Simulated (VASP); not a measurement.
Set up this calculation in VASP 6.6.1, as the native input.

```
Task                   : single point
Functional             : PBEsol
Potentials or basis    : VASP PAW PBE potentials, release 64 (P, B)
Cutoff                 : 520 eV
k mesh                 : 10 × 10 × 10
Occupations            : fermi-dirac, width 0.05 eV
Spin                   : no spin polarisation
Dipole correction      : no
Further INCAR settings : ALGO = Normal; EDIFF = 1e-07; NBANDS = 11
```

The structure of BP lies in POSCAR:

```
BP
1.0
    0.0000000000      2.2600864879      2.2600864879
    2.2600864879      0.0000000000      2.2600864879
    2.2600864879      2.2600864879      0.0000000000
P B
1 1
Direct
    0.7500000000      0.7500000000      0.7500000000
    0.0000000000      0.0000000000      0.0000000000
```

The input as run:

INCAR

```
  PREC = Accurate
  ENCUT = 520
  EDIFF = 1E-7
  ISMEAR = -1
  SIGMA = 0.05
  LREAL = F
  LASPH = T
  NELM = 100
  ALGO = Normal
  ISIF = 2
  LWAVE = F
  LCHARG = F
  GGA = PS
  NBANDS = 11
```

KPOINTS

```
regular mesh
0
Gamma
  10 10 10
```

Potentials or basis: VASP PAW PBE potentials, release 64 (P, B).

The run is started by

```sh
$ cat potpaw_PBE.64/P/POTCAR potpaw_PBE.64/B/POTCAR > POTCAR
$ mpirun -np 1 vasp_std > vasp.out
```

It gave:

| Item | Value |
| --- | --- |
| Pressure | 0.1 GPa |
| Band gap on the k mesh | 1.12 eV (least direct gap 3.37 eV) |

Caveat: the PAW data sets were made with another functional, which shifts forces and pressure a little.

Wall time 7 s on 1 thread of Intel(R) Xeon(R) Platinum 8259CL CPU @ 2.50GHz (Skylake/Cascade Lake), with other jobs on the host, peak memory 0.13 GiB.
